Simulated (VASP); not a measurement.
# RhPb (eph) (P6/mmm) in VASP: single point with PBEsol

Aim: the single point of RhPb (eph) with PBEsol.

Everything below comes from runs of VASP 6.6.1. Logs are shortened: lines on timing, memory, paths and dates and some standing lists are left out, and cuts for length are marked.

### 1 The cell of the first run

Symmetry: P6/mmm, No. 191, hexagonal system. The conventional cell has a = 5.662 Å, b = 5.662 Å, c = 4.448 Å, α = 90.00°, β = 90.00°, γ = 120.00°. Rh (site symmetry mmm) has 6 Pb at 2.76 to 2.83 Å and 4 Rh at 2.83 Å as nearest neighbours. Pb (site symmetry -6m2) has 6 Rh at 2.76 Å as nearest neighbours. Pb (site symmetry 6/mmm) is surrounded by 6 Rh at 2.83 Å.

### 2 Single point, PBEsol (cell and atoms relaxed tightly for response)

File INCAR:

```
SYSTEM = RhPb
PREC = Accurate
ENCUT = 520
EDIFF = 1E-7
ISMEAR = -1
SIGMA = 0.15
LREAL = .False.
LASPH = .True.
NELM = 100
ALGO = Fast
ISIF = 2
LWAVE = .False.
LCHARG = .False.
GGA = PS
NBANDS = 52
```

File KPOINTS:

```
Automatic mesh
0
Gamma
  10 10 8
  0 0 0
```

File POSCAR:

```
RhPb
1.0
    5.6620805989      0.0000000000      0.0000000000
   -2.8310402995      4.9035056369      0.0000000000
    0.0000000000      0.0000000000      4.4483855448
Rh Pb
3 3
Direct
    0.5000000000      0.0000000000      0.0000000000
    0.5000000000      0.5000000000      0.0000000000
    0.0000000000      0.5000000000      0.0000000000
    0.3333333333      0.6666666667      0.5000000000
    0.6666666667      0.3333333333      0.5000000000
    0.0000000000      0.0000000000      0.0000000000
```

Potentials or basis: VASP PAW PBE potentials, release 64 (Rh_pv, Pb_d).

On the command line:

```sh
$ cat potpaw_PBE.64/Rh_pv/POTCAR potpaw_PBE.64/Pb_d/POTCAR > POTCAR
$ mpirun -np 1 vasp_std > vasp.out
```

OUTCAR:

```text
SYSTEM = RhPb
   PREC = Accurate
   ENCUT = 520
   EDIFF = 1E-7
   ISMEAR = -1
   LREAL = .False.
   LASPH = .True.
   NELM = 100
   ISIF = 2
   GGA = PS

 ion  position               nearest neighbor table
   1  0.500  0.000  0.000-   4 2.76   5 2.76   4 2.76   5 2.76   3 2.83   3 2.83   6 2.83   6 2.83
                             2 2.83   2 2.83
   2  0.500  0.500  0.000-   4 2.76   5 2.76   4 2.76   5 2.76   6 2.83   6 2.83   3 2.83   3 2.83
                             1 2.83   1 2.83
   3  0.000  0.500  0.000-   4 2.76   5 2.76   4 2.76   5 2.76   1 2.83   1 2.83   2 2.83   2 2.83
                             6 2.83   6 2.83
   4  0.333  0.667  0.500-   3 2.76   3 2.76   1 2.76   1 2.76   2 2.76   2 2.76   5 3.27   5 3.27
                             5 3.27   6 3.95   6 3.95   6 3.95   6 3.95   6 3.95   6 3.95
   5  0.667  0.333  0.500-   3 2.76   3 2.76   1 2.76   1 2.76   2 2.76   2 2.76   4 3.27   4 3.27
                             4 3.27   6 3.95   6 3.95   6 3.95   6 3.95   6 3.95   6 3.95
   6  0.000  0.000  0.000-   2 2.83   2 2.83   1 2.83   1 2.83   3 2.83   3 2.83   5 3.95   4 3.95
                             5 3.95   4 3.95   5 3.95   4 3.95   4 3.95   5 3.95   4 3.95   4 3.95

  LATTYP: Found a hexagonal cell.
 ALAT       =     5.6620805989
 C/A-ratio  =     0.7856450411

  Lattice vectors:

 A1 = (   5.6620805989,   0.0000000000,   0.0000000000)
 A2 = (  -2.8310402995,   4.9035056369,   0.0000000000)
 A3 = (   0.0000000000,   0.0000000000,   4.4483855448)

Analysis of symmetry for initial positions (statically):
=====================================================================
 Subroutine PRICEL returns:
 Original cell was already a primitive cell.

 Routine SETGRP: Setting up the symmetry group for a
 hexagonal supercell.

 Subroutine GETGRP returns: Found 24 space group operations
 (whereof 24 operations were pure point group operations)
 out of a pool of 24 trial point group operations.

The static configuration has the point symmetry D_6h.

Analysis of symmetry for dynamics (positions and initial velocities):
=====================================================================
 Subroutine PRICEL returns:
 Original cell was already a primitive cell.

 Routine SETGRP: Setting up the symmetry group for a
 hexagonal supercell.

 Subroutine GETGRP returns: Found 24 space group operations
 (whereof 24 operations were pure point group operations)
 out of a pool of 24 trial point group operations.

The dynamic configuration has the point symmetry D_6h.

 Subroutine INISYM returns: Found 24 space group operations
 (whereof 24 operations are pure point group operations),
 and found     1 'primitive' translations

----------------------------------------------------------------------------------------

                                     Primitive cell

  volume of cell :     123.5052

  direct lattice vectors                    reciprocal lattice vectors
     5.662080599  0.000000000  0.000000000     0.176613523  0.101967865  0.000000000
    -2.831040300  4.903505637  0.000000000     0.000000000  0.203935730  0.000000000
     0.000000000  0.000000000  4.448385545     0.000000000  0.000000000  0.224800659

  length of vectors
     5.662080599  5.662080599  4.448385545     0.203935730  0.203935730  0.224800659

  position of ions in fractional coordinates (direct lattice)
     0.500000000  0.000000000  0.000000000
     0.500000000  0.500000000  0.000000000
     0.000000000  0.500000000  0.000000000
     0.333333333  0.666666667  0.500000000
     0.666666667  0.333333333  0.500000000
     0.000000000  0.000000000  0.000000000

  ion indices of the primitive-cell ions
   primitive index   ion index
                 1           1
                 2           2
                 3           3
                 4           4
                 5           5
                 6           6

----------------------------------------------------------------------------------------

 KPOINTS: Automatic mesh

Automatic generation of k-mesh.
 Grid dimensions read from file:
 generate k-points for:   10   10    8

 Generating k-lattice:

  Cartesian coordinates                     Fractional coordinates (reciprocal lattice)
     0.017661352  0.010196786  0.000000000     0.100000000  0.000000000  0.000000000
     0.000000000  0.020393573  0.000000000     0.000000000  0.100000000  0.000000000
     0.000000000  0.000000000  0.028100082     0.000000000  0.000000000  0.125000000

  Length of vectors
     0.020393573  0.020393573  0.028100082

  Shift w.r.t. Gamma in fractional coordinates (k-lattice)
     0.000000000  0.000000000  0.000000000

 Subroutine IBZKPT returns following result:
 ===========================================

 Found     70 irreducible k-points:

 Following reciprocal coordinates:
            Coordinates               Weight
  0.000000  0.000000  0.000000      1.000000
  0.100000  0.000000  0.000000      6.000000
  0.200000  0.000000  0.000000      6.000000
  0.300000 -0.000000  0.000000      6.000000
  0.400000 -0.000000  0.000000      6.000000
  0.500000 -0.000000  0.000000      3.000000
[... 16 lines left out ...]
  0.300000  0.100000  0.125000     24.000000
  0.400000  0.100000  0.125000     24.000000
 [... further k-points ...]
   k-points           NKPTS =     70   k-points in BZ     NKDIM =     70   number of bands    NBANDS=     52
   number of dos      NEDOS =    301   number of ions     NIONS =      6
   total plane-waves  NPLWV =  63504
   dimension x,y,z NGX =    42 NGY =   42 NGZ =   36
   dimension x,y,z NGXF=    84 NGYF=   84 NGZF=   72
   ions per type =               3   3
   NGX,Y,Z   is equivalent  to a cutoff of  12.33, 12.33, 13.45 a.u.
   NGXF,Y,Z  is equivalent  to a cutoff of  24.66, 24.66, 26.91 a.u.
 SYSTEM =  RhPb
   PREC   = accura    normal or accurate (medium, high low for compatibility)
   ISTART =      0    job   : 0-new  1-cont  2-samecut
   ICHARG =      2    charge: 1-file 2-atom 10-const
   ISPIN  =      1    spin polarized calculation?
   LNONCOLLINEAR =      F non collinear calculations
   LSORBIT =      F    spin-orbit coupling
   LASPH  =      T    aspherical Exc in radial PAW
   ENCUT  =  520.0 eV  38.22 Ry    6.18 a.u.  10.53 10.53  8.27*2*pi/ulx,y,z
   NELM   =    100;   NELMIN=  2; NELMDL= -5     # of ELM steps
   EDIFF  = 0.1E-06   stopping-criterion for ELM
   LREAL  =      F    real-space projection
   EDIFFG = 0.1E-05   stopping-criterion for IOM
   NSW    =      0    number of steps for IOM
   IBRION =     -1    ionic relax: 0-MD 1-quasi-New 2-CG
   NFREE  =      0    steps in history (QN), initial steepest desc. (CG)
   ISIF   =      2    stress and relaxation
   ISYM   =      2    0-nonsym 1-usesym 2-fastsym
   POTIM  = 0.5000    time-step for ionic-motion
   TEBEG  =    0.0;   TEEND  =   0.0 temperature during run
   PSTRESS=    0.0 pullay stress
   NELECT =      87.0000    total number of electrons
   NUPDOWN=      -1.0000    fix difference up-down
   EMIN   =  10.00;   EMAX   =-10.00  energy-range for DOS
   EFERMI =   0.00;   METHOD = LEGACY
   ISMEAR =    -1;   SIGMA  =   0.15  broadening in eV -4-tet -1-fermi 0-gaus
   EFERMI_NEDOS =   21; number of points for ismear=-14 and -15
   IALGO  =     68    algorithm
   IMIX   =      4    mixing-type and parameters
     AMIX     =   0.40;   BMIX     =  1.00
     AMIX_MAG =   1.60;   BMIX_MAG =  1.00
  volume/ion in A,a.u.               =      20.58       138.91
  Fermi-wavevector in a.u.,A,eV,Ry     =   1.456642  2.752654 28.868927  2.121806
  Thomas-Fermi vector in A             =   2.573536
   LORBIT       =      0    0 simple, 1 ext, 2 COOP (PROOUT), +10 PAW based schemes
   GGA     = PS    functional components
   LHFCALC =     F    Hartree Fock is set to
   AEXX    =    0.0000 exact exchange contribution
   IVDW    =     0    specifies the selected vdW correction
   LEPSILON=     F    determine dielectric tensor
   LRPA    =     F    only Hartree local field effects (RPA)
 non-spin polarized calculation
 RMM-DIIS sequential band-by-band and
  energy-cutoff  :      520.00
  volume of cell :      123.51
 maximum number of plane-waves:      3353
   NGX = 21   NGY = 21   NGZ = 17

 number of electron      86.9999986 magnetization

 Free energy of the ion-electron system (eV)
  ---------------------------------------------------
  ext. energy  EPLUGINS =         0.00000000
  ---------------------------------------------------
  free energy    TOTEN  =       -36.91600218 eV

  energy without entropy =      -36.71514400  energy(sigma->0) =      -36.81557309

 E-fermi :   9.1565     XC(G=0): -11.8455

 val. band max:        9.1534277940   @ k =   0.5000  -0.0000   0.3750
 cond. band min:       9.1943152727   @ k =   0.0000   0.0000   0.1250
 fundamental gap:      0.0408874787
 Fermi energy:         9.1564807975

 k-point     1 :       0.0000    0.0000    0.0000
  band No.  band energies     occupation
      1     -36.9909      2.00000
      2     -36.8085      2.00000
      3     -36.8085      2.00000
      4     -36.8078      2.00000
      5     -36.7722      2.00000
      6     -36.7722      2.00000
[... 44 lines left out ...]
     51      13.6203      0.00000
     52      14.4055      0.00000

 k-point     2 :       0.1000    0.0000    0.0000
  band No.  band energies     occupation
      1     -36.9850      2.00000
      2     -36.8084      2.00000
      3     -36.8070      2.00000
      4     -36.8044      2.00000
      5     -36.7730      2.00000
      6     -36.7722      2.00000
[... 44 lines left out ...]
     51      13.6672      0.00000
     52      14.3687      0.00000

 k-point     3 :       0.2000    0.0000    0.0000
  band No.  band energies     occupation
      1     -36.9683      2.00000
      2     -36.8083      2.00000
      3     -36.8048      2.00000
      4     -36.7928      2.00000
      5     -36.7752      2.00000
      6     -36.7722      2.00000
[... 44 lines left out ...]
     51      13.7638      0.00000
     52      14.3091      0.00000
[... 1046 lines left out ...]
 k-point    23 :       0.3000    0.1000    0.1250
  band No.  band energies     occupation
      1     -36.9280      2.00000
      2     -36.8109      2.00000
      3     -36.7995      2.00000
      4     -36.7810      2.00000
      5     -36.7722      2.00000
      6     -36.7600      2.00000
[... 44 lines left out ...]
     51      13.8984      0.00000
     52      14.5745      0.00000

 k-point    24 :       0.4000    0.1000    0.1250
  band No.  band energies     occupation
      1     -36.9088      2.00000
      2     -36.8126      2.00000
      3     -36.7963      2.00000
      4     -36.7842      2.00000
      5     -36.7722      2.00000
      6     -36.7391      2.00000
[... 44 lines left out ...]
     51      14.0198      0.00000
     52      14.6820      0.00000

 [... further k-points ...]

------------------------ aborting loop because EDIFF is reached ----------------------------------------

  FORCE on cell =-STRESS in cart. coord.  units (eV):
  Direction    XX          YY          ZZ          XY          YZ          ZX
  --------------------------------------------------------------------------------------
  -------------------------------------------------------------------------------------
  Total        0.0279027      0.0279027      0.0536797     -0.0000000      0.0000000      0.0000000
  in kB        0.3619691      0.3619691      0.6963626     -0.0000000      0.0000000      0.0000000
  external PRESSURE =       0.4734336 kB  Pullay stress =       0.0000000 kB

 VOLUME and BASIS-vectors are now :
 -----------------------------------------------------------------------------
  energy-cutoff  :      520.00
  volume of cell :      123.51
      direct lattice vectors                 reciprocal lattice vectors
     5.662080599  0.000000000  0.000000000     0.176613523  0.101967865  0.000000000
    -2.831040300  4.903505637  0.000000000     0.000000000  0.203935730  0.000000000
     0.000000000  0.000000000  4.448385545     0.000000000  0.000000000  0.224800659

 POSITION                                       TOTAL-FORCE (eV/Angst)
 -----------------------------------------------------------------------------------
      2.83104      0.00000      0.00000         0.000000      0.000000      0.000000
      1.41552      2.45175      0.00000         0.000000      0.000000      0.000000
     -1.41552      2.45175      0.00000        -0.000000      0.000000      0.000000
     -0.00000      3.26900      2.22419         0.000000      0.000000      0.000000
      2.83104      1.63450      2.22419        -0.000000      0.000000      0.000000
      0.00000      0.00000      0.00000         0.000000      0.000000      0.000000
 -----------------------------------------------------------------------------------
    total drift:                                0.000000     -0.000000     -0.000000

  FREE ENERGIE OF THE ION-ELECTRON SYSTEM (eV)
  ---------------------------------------------------
  free  energy   TOTEN  =       -36.9160021760 eV

  energy  without entropy=      -36.7151440003  energy(sigma->0) =      -36.81557309
```

It took 4.4 min on 1 thread of Intel Xeon 6975P-C (Granite Rapids), shared host; peak memory 0.47 GiB.

What came out:

| Property | Result |
| --- | --- |
| Free energy | -36.9160 eV |
| Pressure | 0.0 GPa |
| Band gap on the k mesh | none (metal or under the smearing width) |

Levels at points of the mesh, in eV from the Fermi level:
| k point | band 41 | band 42 | band 43 | band 44 | band 45 | band 46 |
| --- | --- | --- | --- | --- | --- | --- |
| (0.00, 0.00, 0.00) | -0.92 | -0.88 | -0.88 | -0.05 | 0.63 | 2.03 |
| (0.50, 0.00, 0.00) | -1.04 | -0.90 | 0.84 | 1.02 | 1.74 | 1.80 |
| (0.00, 0.00, 0.50) | -1.05 | -0.83 | -0.83 | -0.82 | -0.82 | -0.52 |
| (0.50, 0.00, 0.50) | -1.19 | -1.07 | -0.97 | -0.59 | -0.36 | 0.25 |

Caveat: the PAW data sets were made with another functional, which shifts forces and pressure a little. Spin-orbit coupling is left out, which matters for the levels of Pb.
